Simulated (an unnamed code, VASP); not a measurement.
**LiBr in two plane-wave programs**

Wanted: the spread between two codes on one cell, functional and k mesh. The cell is taken from a series of runs on this material, whose earlier steps may have relaxed, scaled, displaced or heated it; both programs get it as it stands.

Program: the unnamed code. Level of theory: plane waves, with VASP 6.6.1 beside it; PBEsol. Results are calculated unless marked as measured.

### 1. The starting structure

Symmetry: Fm-3m, No. 225, cubic system. The conventional cell has a = 5.413 Å, b = 5.413 Å, c = 5.413 Å, α = 90.00°, β = 90.00°, γ = 90.00°. Nearest to Li lie 6 Br at 2.71 Å. Nearest to Br lie 6 Li at 2.71 Å. Farther neighbours and most contacts between anions are not listed.

### 2. The unnamed code: single point, PBEsol

The unnamed code runs on its PAW soft_1 files.

A single point takes one fixed geometry, so differences don't come from the geometry; what else differs is listed under the comparison.

input.yaml reads:

```yaml
crystal:
  lattice:
    - [0.0, 2.7064343649, 2.7064343649]
    - [2.7064343649, 0.0, 2.7064343649]
    - [2.7064343649, 2.7064343649, 0.0]
  atoms:
    - { symbol: Li, position: [0.0, 0.0, 0.0] }
    - { symbol: Br, position: [0.5, 0.5, 0.5] }
kpoints:
  mp_grid: { grid: [7, 7, 7] }
  band_path:
    path:
      - [[0.0, 0.0, 0.0], [0.5, 0.0, 0.5], [0.5, 0.25, 0.75], [0.375, 0.375, 0.75], [0.0, 0.0, 0.0], [0.5, 0.5, 0.5], [0.625, 0.25, 0.625], [0.5, 0.25, 0.75], [0.5, 0.5, 0.5], [0.375, 0.375, 0.75]]
      - [[0.625, 0.25, 0.625], [0.5, 0.0, 0.5]]
    npoints: 6
scf:
  occupations: { method: fixed }
  n_extra_bands: 6
hamiltonian:
  xc: pbesol
  pseudopotentials: { kind: paw, paw: { folder: soft_1 }, xc_functional: pbe }
output:
  optics:
    e_range: [0, 14]
    de: 0.025
    sigma: 0.1
    nscf_kmesh: { grid: [12, 12, 12] }
    kdotp_interpolation: "on"
    bands: { spectra_wanted_up_to: 14 }
  write_bands: true
```

On the command line:

```console
$ dft run input.yaml --threads 4 --pin off --max-ram 8192MiB --backend cpu --events-out ev --progress --plain --runs-dir out
```

Numbers of over 12 decimals in the logs are rounded to 6 here.

What it wrote:

```text
scf.n_extra_bands = 6 over 5 filled bands (N_el = 10.0): the run solves 11 bands
Engine: dft, aarch64-unknown-linux-gnu
Pseudopotentials: kind: paw
Pseudopotential: Li, paw, valence charge 3, recommended cutoff 420 eV (normal), soft_1/Li.paw
Pseudopotential: Br, paw, valence charge 7, recommended cutoff 420 eV (normal), soft_1/Br.paw
Functional definition: PBEsol
  exchange = pbesol_x
  correlation = pbesol_c
Crystal: 2 atoms, lattice volume = 39.648 Å³
Basis set: ecut = 420 eV, 749 PW (Γ)
Bands: 11, of which v1, the nominal top of the filled ones, is band 5 counted from 1 (4 counted from 0)
Symmetry: 48 space group operations
Space group: Fm-3m (ITA 225), of the structure as read, at distance tolerance 3.4e-5 Å
k-points: 20 of 343
Non-local potential: Li, projectors of the file, l = 0: 3, l = 1: 2, l = 2: 1
Non-local potential: Br, projectors of the file, l = 0: 2, l = 1: 2, l = 2: 2
PAW form: soft (Blöchl's): semilocal exchange-correlation on the pseudo side does not see the compensation charge
PAW frozen core: Br, regenerated for the run's functional, and the local potential with it (the file was generated under x = pbe(κ = 0.804, μ = 0.219515), c = pbe(β = 0.066725))
PAW one-centre angular grid: Li, 110 points (default); XC on 64 Gauss nodes
PAW one-centre angular grid: Br, 110 points (default); XC on 64 Gauss nodes
Initial density: superposition of atomic densities (chi_scale 0.1, normalization cell, long waves kept (reshape's long-wave potential 0.00 eV rms))
Initial wavefunctions: pseudopotential atomic-orbital guess
Functional: x = pbesol(κ = 0.804, μ = 0.123457), c = pbesol(β = 0.046)
SCF iter   1: F=—  HF=-2942.615199 eV  |F-HF|=—  |Δ(HF+E_count)|=         —  Δρ=2.38e-2  dr2=1.73e-1  ethr=3.10e-3  ⟨swp⟩=4.5  Hψ=1119  notcnv=0  defer=59
preconditioner: auto → none  [insulator: Δε(μ)=4.654 eV  Ē_g=14.471 eV  n_scr=8 (ndim 8)  ℏωp=16.7 eV  f_vac=0.000  ε∞_Penn≈2.3]
SCF iter   2: F=—  HF=-2942.597771 eV  |F-HF|=—  |Δ(HF+E_count)|=   1.74e-2  Δρ=1.12e-2  dr2=3.31e-2  ethr=1.73e-3  ⟨swp⟩=2.0  Hψ=429  notcnv=0  defer=71
SCF iter   3: F=—  HF=-2942.599455 eV  |F-HF|=—  |Δ(HF+E_count)|=   1.68e-3  Δρ=1.19e-3  dr2=3.00e-4  ethr=3.31e-4  ⟨swp⟩=3.0  Hψ=325  notcnv=0  defer=75
SCF iter   4: F=—  HF=-2942.599755 eV  |F-HF|=—  |Δ(HF+E_count)|=   3.00e-4  Δρ=2.03e-4  dr2=1.54e-5  ethr=3.00e-6  ⟨swp⟩=2.9  Hψ=331  notcnv=0  defer=76
SCF iter   5: F=—  HF=-2942.599769 eV  |F-HF|=—  |Δ(HF+E_count)|=   1.33e-5  Δρ=2.66e-5  dr2=3.92e-7  ethr=1.54e-7  ⟨swp⟩=2.0  Hψ=251  notcnv=0  defer=64
SCF iter   6: F=—  HF=-2942.599768 eV  |F-HF|=—  |Δ(HF+E_count)|=   1.75e-7  Δρ=2.80e-6  dr2=6.07e-9  ethr=3.92e-9  ⟨swp⟩=2.1  Hψ=292  notcnv=0  defer=34
SCF iter   7: F=—  HF=-2942.599768 eV  |F-HF|=—  |Δ(HF+E_count)|=  7.59e-10  Δρ=3.93e-7  dr2=5.91e-11  ethr=6.07e-11  ⟨swp⟩=2.0  Hψ=267  notcnv=0  defer=34
SCF iter   8: F=-2942.599768 eV  HF=-2942.599768 eV  |F-HF|=0.00e0  |Δ(HF+E_count)|=  2.73e-12  Δρ=4.90e-8  dr2=7.89e-13  ethr=1.00e-12  ⟨swp⟩=8.7  Hψ=985  notcnv=0
SCF 1 converged in 8 iterations: F = -2942.599768 eV  dr2 = 7.89e-13
  greatest PAW one-centre occupation: 0.999 electrons in one spin orbital (limit 2), on the Li atom at site 0 (counted from 0), in its partial waves of l = 0
NSCF: frozen V_eff on 62 k-points
NSCF: frozen V_eff on 72 k-points
[...]
output.optics: what the bands over the 18 summed would add to eps1, eps2 and the energy-loss function is held between a lower and an upper bound (6 Lanczos steps). eps1, eps2 and their loss function (loss_summed_bands) are given on every row as the summed bands alone make them. Along an axis, on a row where the two bounds hold the loss function to about 1 % of the greater of itself and 0.5 % of |1/eps|, its cell (loss_completed) is given, with the completed eps1 and eps2 that it is formed of (a cell that is left empty reads nan in the table and null in the record). The two bounds hold it so along every axis on all 561 rows up to 14.000 eV. [rest of the remark cut]
SCF converged after 8 iterations
Free energy (F): -2942.599768 eV
Harris-Foulkes:  -2942.599768 eV  (|F-HF|=0.00e0)
Internal energy: -2942.599768 eV  (E = F + TS)
E sigma→0 (E₀):  -2942.599768 eV
Fermi energy:    2.401479 eV
--- Per-component energies (eV) ---
  E_band       = -98.105513
  E_kinetic    = 148.776652
  E_local      = -290.364564  (includes V_loc(G=0)·N_el)
  E_nonlocal   = 32.298979
  E_hartree    = 77.341355
  E_xc         = -204.610667
  E_vxc        = -121.648868  (∫ρ·V_xc dr)
  E_paw        = -2291.544583  (= ΣΔE_a)
  E_vpaw       = -21.850688  (= ΣTr[D̂ρ^β])
  E_aug_tail   = 0.000258  (compensation charges beyond the density's cutoff)
  E_ewald      = -414.589470
  E_core_change = 0.092271  (= ΣΔE_core)
  E_smearing   = -0.000000  (= −TS)
  E_closure    = -0.000000  (closes the sum)
  Σ components = -2942.599768   (vs F -2942.599768, Δ=0.00e0)
--- Band table (eV; the first three rows and the last of 20) ---
  k-point 0: bands = [... 1 lower, -11.2308, 2.4015, 2.4015, 2.4015, 7.3829, 12.8388, 12.8388, 12.8388, ... 2 higher]
  k-point 1: bands = [... 1 lower, -11.1386, 1.5987, 2.3412, 2.3412, 8.0385, 12.0053, 12.5731, 12.5731, ... 2 higher]
  k-point 2: bands = [... 1 lower, -10.9174, 0.2570, 2.2161, 2.2161, 8.2953, 11.2808, 11.2808, 12.5577, ... 2 higher]
  k-point 19: bands = [... 1 lower, -10.4946, -0.0901, 0.1603, 1.3169, 9.7839, 11.2580, 11.9555, 12.3653, ... 2 higher]
```

It took 2.9 s on 4 threads of Arm Neoverse V2, shared host; peak memory 0.57 GiB.

Reading the cycles: dr2 is the Hartree energy of the density residual (eV), the measure of convergence; HF is the Harris–Foulkes estimate of the energy, which meets the free energy F at convergence.

### 3. VASP: single point, PBEsol

The same cell, functional and mesh now go to VASP, with its own data sets.

Lines of VASP's logs that name or quote its potential files are left out.

INCAR reads:

```
SYSTEM = LiBr
PREC = Accurate
ENCUT = 650
EDIFF = 1E-06
NELM = 120
ISMEAR = 0
SIGMA = 0.01
LREAL = .FALSE.
ALGO = Normal
GGA = PS
NBANDS = 11
LORBIT = 11
LWAVE = .FALSE.
LCHARG = .FALSE.
ISIF = 2
LASPH = .TRUE.
GGA_COMPAT = .FALSE.
EFERMI = MIDGAP
```

POSCAR reads:

```
LiBr
1.0
    0.0000000000      2.7064343649      2.7064343649
    2.7064343649      0.0000000000      2.7064343649
    2.7064343649      2.7064343649      0.0000000000
Li Br
1 1
Direct
    0.0000000000      0.0000000000      0.0000000000
    0.5000000000      0.5000000000      0.5000000000
```

KPOINTS reads:

```
Automatic mesh
0
Gamma
7 7 7
0 0 0
```

The projector-augmented-wave data sets are Li_sv and Br (PBE family, release 64).

On the command line:

```console
$ mpirun -np 1 vasp_std
```

What it wrote:

```text
[banner, memory and clock lines left out]
running    1 mpi-ranks, on    1 nodes
 distrk:  each k-point on    1 cores,    1 groups
 distr:  one band on    1 cores,    1 groups

 POSCAR found type information on POSCAR LiBr
 POSCAR found :  2 types and       2 ions
|                                                                             |
|               ----> ADVICE to this user running VASP <----                  |
|                                                                             |
|     You enforced a specific xc type in the INCAR file but a different       |
|     [... a line on the potential file left out ...]
|     I HOPE YOU KNOW WHAT YOU ARE DOING!                                     |
|                                                                             |

 LDA part: xc-table for (Slater+PW92), standard interpolation
 POSCAR, INCAR and KPOINTS ok, starting setup
 FFT: planning ... GRIDC
 FFT: planning ... GRID_SOFT
 FFT: planning ... GRID
 WAVECAR not read
 entering main loop
       N       E                     dE             d eps       ncg     rms          rms(c)
DAV:   1     0.481330728093E+02    0.48133E+02   -0.46523E+03   440   0.970E+02
DAV:   2    -0.393409128973E+01   -0.52067E+02   -0.49984E+02   568   0.155E+02
DAV:   3    -0.687201042945E+01   -0.29379E+01   -0.29305E+01   567   0.391E+01
DAV:   4    -0.696715123065E+01   -0.95141E-01   -0.95046E-01   630   0.668E+00
DAV:   5    -0.696812060017E+01   -0.96937E-03   -0.96936E-03   577   0.661E-01    0.204E+00
DAV:   6    -0.693749177724E+01    0.30629E-01   -0.48835E-02   576   0.110E+00    0.122E+00
DAV:   7    -0.693555121118E+01    0.19406E-02   -0.29713E-02   643   0.947E-01    0.384E-01
DAV:   8    -0.693645380241E+01   -0.90259E-03   -0.24108E-03   525   0.341E-01    0.456E-02
DAV:   9    -0.693644944506E+01    0.43573E-05   -0.74021E-05   578   0.672E-02    0.177E-02
DAV:  10    -0.693645663184E+01   -0.71868E-05   -0.15358E-05   508   0.304E-02    0.592E-03
DAV:  11    -0.693645860820E+01   -0.19764E-05   -0.19683E-06   462   0.936E-03    0.380E-03
DAV:  12    -0.693645841207E+01    0.19613E-06   -0.15501E-07   295   0.300E-03
   1 F= -.69364584E+01 E0= -.69364584E+01  d E =0.000000E+00
```

Hardware: 1 MPI rank of Intel Xeon Platinum 8375C at 2.90GHz (Ice Lake), shared host.

Parts of OUTCAR (step 3):

```text
ion  position               nearest neighbor table
   1  0.000  0.000  0.000-
   2  0.500  0.500  0.500-

  LATTYP: Found a face centered cubic cell.
 ALAT       =     5.4128687298

 Subroutine GETGRP returns: Found 48 space group operations
 (whereof 48 operations were pure point group operations)

The static configuration has the point symmetry O_h .

 Found     20 irreducible k-points:

   k-points           NKPTS =     20   k-points in BZ     NKDIM =     20   number of bands    NBANDS=     11

   dimension x,y,z NGX =    32 NGY =   32 NGZ =   32
   dimension x,y,z NGXF=    64 NGYF=   64 NGZF=   64

   ENCUT  =  650.0 eV  47.77 Ry    6.91 a.u.   7.96  7.96  7.96*2*pi/ulx,y,z

   NELECT =      10.0000    total number of electrons

 k-points in reciprocal lattice and weights: Automatic mesh
   0.00000000  0.00000000  0.00000000       0.003
   0.14285714  0.00000000  0.00000000       0.023
   0.28571429  0.00000000  0.00000000       0.023
   0.42857143  0.00000000  0.00000000       0.023
   0.14285714  0.14285714  0.00000000       0.017
   0.28571429  0.14285714  0.00000000       0.070
   0.42857143  0.14285714  0.00000000       0.070
  -0.42857143  0.14285714  0.00000000       0.070
  -0.28571429  0.14285714  0.00000000       0.070
[...]
-0.42857143  0.42857143  0.14285714       0.070
  -0.28571429  0.42857143  0.14285714       0.070

 average (electrostatic) potential at core
       1 -62.3642       2 -63.1894

 E-fermi :   3.0776

 k-point     1 :       0.0000    0.0000    0.0000
  band No.  band energies     occupation
      1     -43.0257      2.00000
      2     -13.0464      2.00000
      3       0.5838      2.00000
      4       0.5838      2.00000
      5       0.5838      2.00000
      6       5.5714      0.00000
      7      11.0065      0.00000
      8      11.0065      0.00000
      9      11.0065      0.00000
     10      12.9590      0.00000
    ...

 k-point     2 :       0.1429    0.0000    0.0000
  band No.  band energies     occupation
      1     -43.0255      2.00000
      2     -12.9541      2.00000
      3      -0.2189      2.00000
      4       0.5234      2.00000
      5       0.5234      2.00000
      6       6.2248      0.00000
      7      10.1795      0.00000
      8      10.7434      0.00000
      9      10.7434      0.00000
     10      12.0439      0.00000
    ...

 k-point     3 :       0.2857    0.0000    0.0000
  band No.  band energies     occupation
      1     -43.0249      2.00000
      2     -12.7324      2.00000
      3      -1.5612      2.00000
      4       0.3978      2.00000
      5       0.3978      2.00000
      6       6.4754      0.00000
      7       9.4532      0.00000
      8       9.4532      0.00000
      9      10.7406      0.00000
     10      13.4123      0.00000
    ...

  Total       -0.0206197     -0.0206197     -0.0206197      0.0000000     -0.0000000      0.0000000
  in kB       -0.8332390     -0.8332390     -0.8332390      0.0000000     -0.0000000      0.0000000
  external PRESSURE =      -0.8332390 kB  Pullay stress =       0.0000000 kB

  energy-cutoff  :      650.00
  volume of cell :       39.65
      direct lattice vectors                 reciprocal lattice vectors
     0.000000000  2.706434365  2.706434365    -0.184744920  0.184744920  0.184744920
     2.706434365  0.000000000  2.706434365     0.184744920 -0.184744920  0.184744920
     2.706434365  2.706434365  0.000000000     0.184744920  0.184744920 -0.184744920

 POSITION                                       TOTAL-FORCE (eV/Angst)
 -----------------------------------------------------------------------------------
      0.00000      0.00000      0.00000        -0.000000      0.000000      0.000000
      2.70643      2.70643      2.70643         0.000000     -0.000000     -0.000000
 -----------------------------------------------------------------------------------
    total drift:                                0.000000     -0.000000      0.000000

  FREE ENERGIE OF THE ION-ELECTRON SYSTEM (eV)
  ---------------------------------------------------
  free  energy   TOTEN  =        -6.9364584121 eV

  energy  without entropy=       -6.9364584121  energy(sigma->0) =       -6.93645841

 total charge
# of ion       s       p       d       tot
------------------------------------------
    1        2.007   0.038   0.000   2.045
    2        1.594   3.296   0.006   4.896
--------------------------------------------------
tot          3.602   3.334   0.006   6.942

[... 3 further parts left out ...]
```

The run ends at a pressure of -0.08 GPa.

### 4. Side by side

Known differences besides the potentials themselves: fixed occupations in the unnamed code, narrow Gaussian smearing in VASP; the cutoff is 420 eV in the unnamed code and 650 eV in VASP; the unnamed code makes its cores anew for this functional, VASP keeps those of its PBE data sets. Total energies have different zeros and are not compared.

Compared:

```
              quantity  unnamed  VASP  difference
gap on the k mesh (eV)   4.981  4.988      -0.006
```

A gap on the mesh is an upper bound, since the band edges may lie between its points.

### 5. Results

| Item | Value |
| --- | --- |
| difference in gap on the k mesh (single point, PBEsol) | -0.0062 eV |

In words: The difference in gap on the k mesh is -0.0062 eV (single point, PBEsol), within the 0.08 eV picked in this series as the mark of a large difference. Such differences can come from data sets, numerical settings and the points named under the comparisons, not from the functional's error against experiment.

[Lines on the potential files, build, host, timing and source positions are cut from VASP's logs without a mark.]

[Logs are printed without paths, hosts, clocks, repeated set-up lines and the standing remarks that a program may print on its own settings, such as how far it seeks lower states.]

[Hosts, paths, dates, database ids (printed as entryN), source tags and the programs' standing remarks are cut or masked in the printed files.]

[VASP runs that did not converge can be left out without a line of their own.]
